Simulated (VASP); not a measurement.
# Si2Mo: phonons from a supercell, part 3 of 3

How does the lattice of Si2Mo vibrate? The start is a cell from a database of measured crystal structures.

VASP 6.6.1; LDA; plane waves and PAW (Mo_sv, Si).

So far. Step 2 (Relax the host): The run ended after 7 ionic steps, 0.029 eV below its first step, once forces and stress met EDIFFG = -0.02. Step 3 (Tight relaxation): The run ended after 4 ionic steps, 0.000 eV below its first step, once forces and stress met EDIFFG = -0.002.

The database entry behind the starting cell is an old determination (1927), so it need not match the best structure at ambient conditions.

## 4. Force constants in the supercell (continued)

No long-range dipole term. The phonon branches at the labelled points (cm⁻¹):

| point | branch 1 | branch 2 | branch 3 | branch 4 | branch 5 | branch 6 | branch 7 | branch 8 | branch 9 |
| --- | --- | --- | --- | --- | --- | --- | --- | --- | --- |
| Γ | 0 | 0 | 0 | 283 | 283 | 324 | 334 | 334 | 436 |
| 0.47 of the way | 146 | 167 | 242 | 255 | 286 | 326 | 359 | 362 | 439 |
| X | 205 | 224 | 269 | 283 | 294 | 313 | 390 | 393 | 398 |
| 0.47 of the way | 210 | 226 | 269 | 282 | 293 | 312 | 389 | 392 | 399 |
| Y | 227 | 232 | 267 | 278 | 290 | 311 | 386 | 388 | 399 |
| 0.47 of the way | 237 | 239 | 261 | 269 | 292 | 293 | 361 | 380 | 422 |
| S | 200 | 237 | 251 | 253 | 274 | 302 | 346 | 378 | 445 |
| 0.47 of the way | 146 | 172 | 223 | 283 | 296 | 299 | 333 | 368 | 432 |
| Γ | 0 | 0 | 0 | 283 | 283 | 324 | 334 | 334 | 436 |
| 0.47 of the way | 110 | 112 | 168 | 274 | 276 | 327 | 328 | 340 | 435 |
| Z | 188 | 188 | 247 | 248 | 260 | 321 | 322 | 364 | 423 |
| 0.47 of the way | 196 | 222 | 235 | 245 | 278 | 318 | 339 | 368 | 421 |
| S1 | 200 | 237 | 251 | 253 | 274 | 302 | 346 | 378 | 445 |
| 0.47 of the way | 197 | 221 | 257 | 262 | 279 | 299 | 328 | 394 | 444 |
| N | 195 | 208 | 262 | 269 | 288 | 297 | 309 | 407 | 439 |
| 0.47 of the way | 212 | 229 | 265 | 269 | 280 | 303 | 359 | 402 | 415 |
| P | 225 | 232 | 234 | 293 | 295 | 309 | 391 | 392 | 401 |
| 0.53 of the way | 216 | 228 | 255 | 288 | 291 | 311 | 389 | 391 | 400 |
| Y1 | 222 | 229 | 267 | 278 | 290 | 309 | 386 | 386 | 402 |
| 0.53 of the way | 226 | 227 | 239 | 253 | 283 | 316 | 345 | 358 | 421 |
| Z | 188 | 188 | 247 | 248 | 260 | 321 | 322 | 364 | 423 |
| jump to X | 205 | 224 | 269 | 283 | 294 | 313 | 390 | 393 | 398 |
| 0.47 of the way | 212 | 225 | 257 | 288 | 295 | 311 | 390 | 393 | 399 |
| P | 225 | 232 | 234 | 293 | 295 | 309 | 391 | 392 | 401 |

The phonon branches as a text plot (rows in cm⁻¹; labels by their first letter):

```
    439 |******        ****** ******     ******
    420 |      **    **      *      *****      **       ******
    402 |        ****                       ************      ***
    383 |     **************             ***      *******     ***
    364 |   ***      **     **      *****       **      ******
    346 | ***          *****  **  **    ****   *          **
    327 |*******            ************    * *            ***
    308 | *     *****  ********         **** *  ********  *   ***
    290 |**************    *******      *   **** ***********  ***
    271 |   * *  ***********     ***  ** *********    ***   ***
    252 |    ****    *******        *********    **  *  ****** **
    234 |    *    *********           ******    ********* **** **
    215 |   *  ****    *    *          *    ***********    *  ***
    196 |     ****      ** *       * **********             ***
    177 |     *           ****      *
    159 |  * *                    *
    140 |   **              **     *
    121 |   *                *
    103 |  *                  *  **
     84 | **
     65 |                     *  *
     47 |**
     28 |*                     **
      9 |                       *
         Γ        XY    S       Γ    Z    S  N     P  Y      Z|XP
```

The phonon density of states has structure finer than the step of the table below, so its rows give means over 20 cm⁻¹, whole bins alone (the curve runs from -16.4 to 475 cm⁻¹). Peaks (cm⁻¹: height): 215.7: 0.0357, 257.1: 0.0622, 283.8: 0.0857, 389.2: 0.0353, 422.5: 0.0384.

The phonon density of states by frequency; means over each step:

| frequency (cm⁻¹) | phonon density of states (states/cm⁻¹/cell) |
| --- | --- |
| 0 | 7.1e-6 |
| 20 | 8.0e-5 |
| 40 | 3.2e-4 |
| 60 | 7.1e-4 |
| 80 | 0.00138 |
| 100 | 0.00230 |
| 120 | 0.00370 |
| 140 | 0.00550 |
| 160 | 0.00869 |
| 180 | 0.0147 |
| 200 | 0.0282 |
| 220 | 0.0322 |
| 240 | 0.0245 |
| 260 | 0.0531 |
| 280 | 0.0662 |
| 300 | 0.0387 |
| 320 | 0.0273 |
| 340 | 0.0214 |
| 360 | 0.0214 |
| 380 | 0.0313 |
| 400 | 0.0271 |
| 420 | 0.0309 |
| 440 | 0.0102 |
| 460 | 5.3e-5 |

Heat capacity at constant volume against temperature:

temperature (K), heat capacity at constant volume (J/K/mol of atoms) and a bar:
```
        0        0.0 
       50        1.2 #
      100        7.6 #########
      150       13.6 #################
      200       17.3 #####################
      250       19.6 ########################
      275       20.4 #########################
      325       21.6 ##########################
      375       22.3 ###########################
      425       22.9 ############################
      475       23.3 ############################
      525       23.6 #############################
      575       23.8 #############################
      625       24.0 #############################
      675       24.1 #############################
      725       24.2 ##############################
      750       24.3 ##############################
      800       24.3 ##############################
      850       24.4 ##############################
      900       24.5 ##############################
      950       24.5 ##############################
     1000       24.6 ##############################
```

The vibrational entropy by temperature:

| temperature (K) | vibrational entropy (J/K/mol of atoms) |
| --- | --- |
| 0 | 0 |
| 25 | 0.0264 |
| 50 | 0.312 |
| 75 | 1.27 |
| 100 | 2.91 |
| 125 | 4.96 |
| 150 | 7.18 |
| 200 | 11.6 |
| 225 | 13.8 |
| 250 | 15.8 |
| 275 | 17.7 |
| 300 | 19.5 |
| 325 | 21.2 |
| 350 | 22.8 |
| 375 | 24.3 |
| 400 | 25.8 |
| 425 | 27.2 |
| 450 | 28.5 |
| 475 | 29.7 |
| 525 | 32.1 |
| 550 | 33.2 |
| 575 | 34.2 |
| 600 | 35.3 |
| 625 | 36.2 |
| 650 | 37.2 |
| 675 | 38.1 |
| 700 | 39.0 |
| 725 | 39.8 |
| 750 | 40.6 |
| 775 | 41.4 |
| 800 | 42.2 |
| 850 | 43.7 |
| 875 | 44.4 |
| 900 | 45.1 |
| 925 | 45.7 |
| 950 | 46.4 |
| 975 | 47.0 |
| 1000 | 47.6 |

## 5. What came out

| Quantity | Value |
| --- | --- |
| highest frequency | 448 cm⁻¹ |
| lowest frequency | -1.4e-6 cm⁻¹ |
| zero point energy | 54.6 meV/atom |
| heat capacity 300 | 21.0 J/K/mol of atoms |
| entropy 300 | 19.5 J/K/mol of atoms |

**Reading.** The spectrum reaches 448 cm⁻¹, and its lowest point lies at 0 cm⁻¹. No mode is imaginary, so the structure is a local minimum as far as this supercell can tell. Frequencies between the wave vectors that fit the supercell are interpolated.

Wall times of the underlying runs (VASP, LDA, Si2Mo, cutoff 350 eV), all on 4 MPI ranks of Intel Xeon 6975P-C (Granite Rapids), shared host:

| run | atoms | k-mesh | wall time |
| --- | --- | --- | --- |
| cell relaxation | 3 | 8×8×8 | 17 s |
| cell relaxation | 3 | 14×14×14 | 48 s |
| finite displacements | 48 | 5×5×5 | 2.5 h |

[Lines on the potential files, build, host, timing and source positions are cut from VASP's logs without a mark.]

[Logs are printed without paths, hosts, clocks, repeated set-up lines and the standing remarks that a program may print on its own settings, such as how far it seeks lower states.]

[Hosts, paths, dates, database ids (printed as entryN), source tags and the programs' standing remarks are cut or masked in the printed files.]

[Runs that stopped without an error message from VASP are left out.]
